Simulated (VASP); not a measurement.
# TaO3 (Pm-3m) in VASP: settings compared

Aim: see how the results for TaO3 move with the level of theory and the settings. Levels: PBEsol, LDA, BLYP. Tasks: single point.

Program: VASP 6.6.1. These are calculated values, not measurements. Logs are shortened: lines on timing, memory, paths and dates and some standing lists are left out, and cuts for length are marked.

## 1. The cell of the first run

It takes space group Pm-3m (No. 221, cubic). The conventional cell has a = 3.960 Å, b = 3.960 Å, c = 3.960 Å, α = 90.00°, β = 90.00°, γ = 90.00°. Within 2.6 Å of Ta (site symmetry m-3m) lie 6 O at 1.98 Å. O (site symmetry 4/mmm) has 2 Ta at 1.98 Å within 2.6 Å.

## 2. Single point, PBEsol

The input, INCAR:

```
ALGO = Normal ; EDIFF = 1E-6
ENCUT = 520 ; GGA = PS
ISIF = 2 ; ISMEAR = 1
LASPH = True ; LCHARG = True
LELF = True ; LREAL = False
LVHAR = True ; LWAVE = False
NBANDS = 22 ; NELM = 80
PREC = Accurate ; SIGMA = 0.1
```

The input, KPOINTS:

```
k-points
0
Gamma
  5 5 5
```

The input, POSCAR:

```
TaO3
1.0
    3.9603440000      0.0000000000      0.0000000000
    0.0000000000      3.9603440000      0.0000000000
    0.0000000000      0.0000000000      3.9603440000
Ta O
1 3
Direct
    0.5000000000      0.5000000000      0.5000000000
    0.0000000000      0.5000000000      0.5000000000
    0.5000000000      0.5000000000      0.0000000000
    0.5000000000      0.0000000000      0.5000000000
```

Potentials or basis: VASP PAW PBE potentials, release 64 (Ta_pv, O).

On the command line:

```
> cat potpaw_PBE.64/Ta_pv/POTCAR potpaw_PBE.64/O/POTCAR > POTCAR
> mpirun -np 1 vasp_std > vasp.out
```

OUTCAR:

```text
EDIFF = 1E-6
   ENCUT = 520
   GGA = PS
   ISIF = 2
   ISMEAR = 1
   LASPH = True
   LREAL = False
   NELM = 80
   PREC = Accurate

 ion  position               nearest neighbor table
   1  0.500  0.500  0.500-   2 1.98   3 1.98   4 1.98   3 1.98   4 1.98   2 1.98
   2  0.000  0.500  0.500-   1 1.98   1 1.98
   3  0.500  0.500  0.000-   1 1.98   1 1.98
   4  0.500  0.000  0.500-   1 1.98   1 1.98

  LATTYP: Found a simple cubic cell.
 ALAT       =     3.9603440000

  Lattice vectors:

 A1 = (   3.9603440000,   0.0000000000,   0.0000000000)
 A2 = (   0.0000000000,   3.9603440000,   0.0000000000)
 A3 = (   0.0000000000,   0.0000000000,   3.9603440000)

Analysis of symmetry for initial positions (statically):
=====================================================================
 Subroutine PRICEL returns:
 Original cell was already a primitive cell.

 Routine SETGRP: Setting up the symmetry group for a
 simple cubic supercell.

 Subroutine GETGRP returns: Found 48 space group operations
[... 9 lines left out ...]

 Routine SETGRP: Setting up the symmetry group for a
 simple cubic supercell.

 Subroutine GETGRP returns: Found 48 space group operations
[... 11 lines left out ...]
                                     Primitive cell

  volume of cell :      62.1153

  direct lattice vectors                    reciprocal lattice vectors
     3.960344000  0.000000000  0.000000000     0.252503318  0.000000000  0.000000000
     0.000000000  3.960344000  0.000000000     0.000000000  0.252503318  0.000000000
     0.000000000  0.000000000  3.960344000     0.000000000  0.000000000  0.252503318

  length of vectors
     3.960344000  3.960344000  3.960344000     0.252503318  0.252503318  0.252503318

  position of ions in fractional coordinates (direct lattice)
     0.500000000  0.500000000  0.500000000
     0.000000000  0.500000000  0.500000000
     0.500000000  0.500000000  0.000000000
     0.500000000  0.000000000  0.500000000

  ion indices of the primitive-cell ions
   primitive index   ion index
                 1           1
                 2           2
                 3           3
                 4           4

----------------------------------------------------------------------------------------

 KPOINTS: k-points

Automatic generation of k-mesh.
[... 46 lines left out ...]
   LNONCOLLINEAR =      F non collinear calculations
   LSORBIT =      F    spin-orbit coupling
   LASPH  =      T    aspherical Exc in radial PAW
   ENCUT  =  520.0 eV  38.22 Ry    6.18 a.u.   7.36  7.36  7.36*2*pi/ulx,y,z
   NELM   =     80;   NELMIN=  2; NELMDL= -5     # of ELM steps
   EDIFF  = 0.1E-05   stopping-criterion for ELM
   LREAL  =      F    real-space projection
   EDIFFG = 0.1E-04   stopping-criterion for IOM
   NSW    =      0    number of steps for IOM
   IBRION =     -1    ionic relax: 0-MD 1-quasi-New 2-CG
   NFREE  =      0    steps in history (QN), initial steepest desc. (CG)
   ISIF   =      2    stress and relaxation
   ISYM   =      2    0-nonsym 1-usesym 2-fastsym
   POTIM  = 0.5000    time-step for ionic-motion
   TEBEG  =    0.0;   TEEND  =   0.0 temperature during run
   PSTRESS=    0.0 pullay stress
   NELECT =      29.0000    total number of electrons
   NUPDOWN=      -1.0000    fix difference up-down
   EMIN   =  10.00;   EMAX   =-10.00  energy-range for DOS
   EFERMI =   0.00;   METHOD = LEGACY
   ISMEAR =     1;   SIGMA  =   0.10  broadening in eV -4-tet -1-fermi 0-gaus
   EFERMI_NEDOS =   21; number of points for ismear=-14 and -15
   IALGO  =     38    algorithm
   IMIX   =      4    mixing-type and parameters
     AMIX     =   0.40;   BMIX     =  1.00
     AMIX_MAG =   1.60;   BMIX_MAG =  1.00
  volume/ion in A,a.u.               =      15.53       104.79
  Fermi-wavevector in a.u.,A,eV,Ry     =   1.270012  2.399975 21.945261  1.612931
  Thomas-Fermi vector in A             =   2.403023
   LORBIT       =      0    0 simple, 1 ext, 2 COOP (PROOUT), +10 PAW based schemes
   GGA     = PS    functional components
   LHFCALC =     F    Hartree Fock is set to
   AEXX    =    0.0000 exact exchange contribution
   IVDW    =     0    specifies the selected vdW correction
   LEPSILON=     F    determine dielectric tensor
   LRPA    =     F    only Hartree local field effects (RPA)
 non-spin polarized calculation
 Methfessel and Paxton  Order N= 1 SIGMA  =   0.10
  energy-cutoff  :      520.00
  volume of cell :       62.12
 maximum number of plane-waves:      1743
 NGX is ok and might be reduce to    30
   NGX = 15   NGY = 15   NGZ = 15

 number of electron      28.9999984 magnetization

 Free energy of the ion-electron system (eV)
  ---------------------------------------------------
  ext. energy  EPLUGINS =         0.00000000
  ---------------------------------------------------
  free energy    TOTEN  =       -37.15211677 eV

  energy without entropy =      -37.15313732  energy(sigma->0) =      -37.15245695

 E-fermi :  -1.2336     XC(G=0):  -9.2680

 val. band max:       -1.2801318176   @ k =   0.4000   0.2000   0.2000
 cond. band min:      -0.8913837851   @ k =   0.4000   0.4000   0.4000
 fundamental gap:      0.3887480325
 Fermi energy:        -1.2335512077

 k-point     1 :       0.0000    0.0000    0.0000
  band No.  band energies     occupation
      1     -34.7055      2.00000
      2     -34.7055      2.00000
      3     -34.7055      2.00000
      4     -18.3291      2.00000
      5     -17.6263      2.00000
      6     -17.6263      2.00000
[... 239 lines left out ...]
     21      11.5499      0.00000
     22      11.5738      0.00000

------------------------ aborting loop because EDIFF is reached ----------------------------------------

  FORCE on cell =-STRESS in cart. coord.  units (eV):
  Direction    XX          YY          ZZ          XY          YZ          ZX
  --------------------------------------------------------------------------------------
  -------------------------------------------------------------------------------------
  Total       -1.9991259     -1.9991259     -1.9991259     -0.0000000     -0.0000000      0.0000000
  in kB      -51.5646411    -51.5646411    -51.5646411     -0.0000000     -0.0000000      0.0000000
  external PRESSURE =     -51.5646411 kB  Pullay stress =       0.0000000 kB

 VOLUME and BASIS-vectors are now :
 -----------------------------------------------------------------------------
  energy-cutoff  :      520.00
  volume of cell :       62.12
      direct lattice vectors                 reciprocal lattice vectors
     3.960344000  0.000000000  0.000000000     0.252503318  0.000000000  0.000000000
     0.000000000  3.960344000  0.000000000     0.000000000  0.252503318  0.000000000
     0.000000000  0.000000000  3.960344000     0.000000000  0.000000000  0.252503318

 POSITION                                       TOTAL-FORCE (eV/Angst)
 -----------------------------------------------------------------------------------
      1.98017      1.98017      1.98017         0.000000      0.000000      0.000000
      0.00000      1.98017      1.98017         0.000000      0.000000      0.000000
      1.98017      1.98017      0.00000         0.000000      0.000000      0.000000
      1.98017      0.00000      1.98017         0.000000      0.000000      0.000000
 -----------------------------------------------------------------------------------
    total drift:                                0.000000      0.000000     -0.000000

  FREE ENERGIE OF THE ION-ELECTRON SYSTEM (eV)
  ---------------------------------------------------
  free  energy   TOTEN  =       -37.1521167667 eV

  energy  without entropy=      -37.1531373209  energy(sigma->0) =      -37.15245695
```

It took 14 s on 1 thread of AMD EPYC 7R43 (Zen 3), shared host; peak memory 0.13 GiB.

What came out:

```
Free energy : -37.1521 eV
Pressure    : -5.2 GPa
```

Caveat: the PAW data sets were made with another functional, which shifts forces and pressure a little; spin-orbit coupling is left out, which moves the levels of the heavy elements; an odd number of electrons without spin polarisation forces a metal; a magnetic or distorted state may lie lower.

## 3. Single point, LDA

The input, INCAR:

```
SYSTEM = TaO3
PREC     = Accurate       ! precision mode
ENCUT    = 520            ! plane-wave cutoff, eV
EDIFF    = 1E-7           ! SCF threshold, eV
ISMEAR   = 1              ! smearing method
SIGMA    = 0.1            ! smearing width, eV
LREAL    = .FALSE.        ! projectors in reciprocal space
LASPH    = .TRUE.         ! aspherical terms in the spheres
NELM     = 80             ! most SCF steps
ALGO     = Normal         ! electronic algorithm
ISIF     = 2              ! what is computed and relaxed
LWAVE    = .FALSE.        ! write WAVECAR
LCHARG   = .FALSE.        ! write CHGCAR
NBANDS   = 22             ! bands
```

The input, KPOINTS:

```
regular mesh
0
G
  5 5 5
  0 0 0
```

POSCAR is that of step 2.

Potentials or basis: VASP PAW LDA potentials, release 64 (Ta_pv, O).

On the command line:

```
> cat potpaw_LDA.64/Ta_pv/POTCAR potpaw_LDA.64/O/POTCAR > POTCAR
> mpirun -np 1 vasp_std > vasp.out
```

Wall time 11 s (1 thread of AMD EPYC 7R43 (Zen 3), shared host); peak memory 0.11 GiB.

It converged, with:

```yaml
Free_energy: -38.7465 eV
Pressure: -8.6 GPa
```

Levels at points of the mesh, in eV from the Fermi level:
| k point | band 11 | band 12 | band 13 | band 14 | band 15 | band 16 | band 17 | band 18 | band 19 | band 20 |
| --- | --- | --- | --- | --- | --- | --- | --- | --- | --- | --- |
| (0.00, 0.00, 0.00) | -0.47 | -0.47 | -0.27 | -0.27 | -0.27 | 3.01 | 3.01 | 3.01 | 6.78 | 7.54 |

Caveat: spin-orbit coupling is left out, which moves the levels of the heavy elements; an odd number of electrons without spin polarisation forces a metal; a magnetic or distorted state may lie lower.

## 4. Single point, BLYP

The input, INCAR:

```
SYSTEM = TaO3
AGGAC = 1.0
AGGAX = 1.0
ALDAC = 0.0
ALDAX = 1.0
ALGO = Normal
EDIFF = 1E-7
ENCUT = 520
GGA = B5
ISIF = 2
ISMEAR = 1
LASPH = .TRUE.
LCHARG = .FALSE.
LREAL = .FALSE.
LWAVE = .FALSE.
NBANDS = 22
NELM = 100
PREC = Accurate
SIGMA = 0.1
```

The input, KPOINTS:

```
k-points
0
G
  5 5 5
  0 0 0
```

POSCAR is that of step 3.

Potentials or basis: VASP PAW PBE potentials, release 64 (Ta_pv, O).

On the command line:

```
> cat potpaw_PBE.64/Ta_pv/POTCAR potpaw_PBE.64/O/POTCAR > POTCAR
> mpirun -np 1 vasp_std > vasp.out
```

Wall time 29 s (1 thread of AMD EPYC 7R43 (Zen 3), shared host); peak memory 0.13 GiB.

It converged, with:

| Property | Result |
| --- | --- |
| Free energy | -34.3667 eV |
| Pressure | 3.4 GPa |

Levels at points of the mesh, in eV from the Fermi level:
```
           k point  band 13  band 14  band 15  band 16  band 17  band 18
(0.00, 0.00, 0.00)    -0.29    -0.29    -0.29     3.18     3.18     3.18
```

Caveat: the PAW data sets were made with another functional, which shifts forces and pressure a little; spin-orbit coupling is left out, which moves the levels of the heavy elements; an odd number of electrons without spin polarisation forces a metal; a magnetic or distorted state may lie lower.

## 5. The runs side by side

```csv
level,potentials or basis,gap on the mesh (eV),pressure (GPa)
PBEsol,"VASP PAW PBE potentials, release 64 (Ta_pv, O)",none,-5.2
LDA,"VASP PAW LDA potentials, release 64 (Ta_pv, O)",none,-8.6
BLYP,"VASP PAW PBE potentials, release 64 (Ta_pv, O)",none,3.4
```

Alike in all rows: task single point; no spin polarisation; cell as given; k mesh 5 × 5 × 5; cutoff (eV) 520; smearing methfessel-paxton 0.1 eV.

Caveats: spin-orbit coupling is left out, which moves the levels of the heavy elements; an odd number of electrons without spin polarisation forces a metal; a magnetic or distorted state may lie lower; the PAW data sets were made with another functional, which shifts forces and pressure a little (some runs).

Total energies depend on the potentials used, so only differences within one code and one set of settings carry meaning.
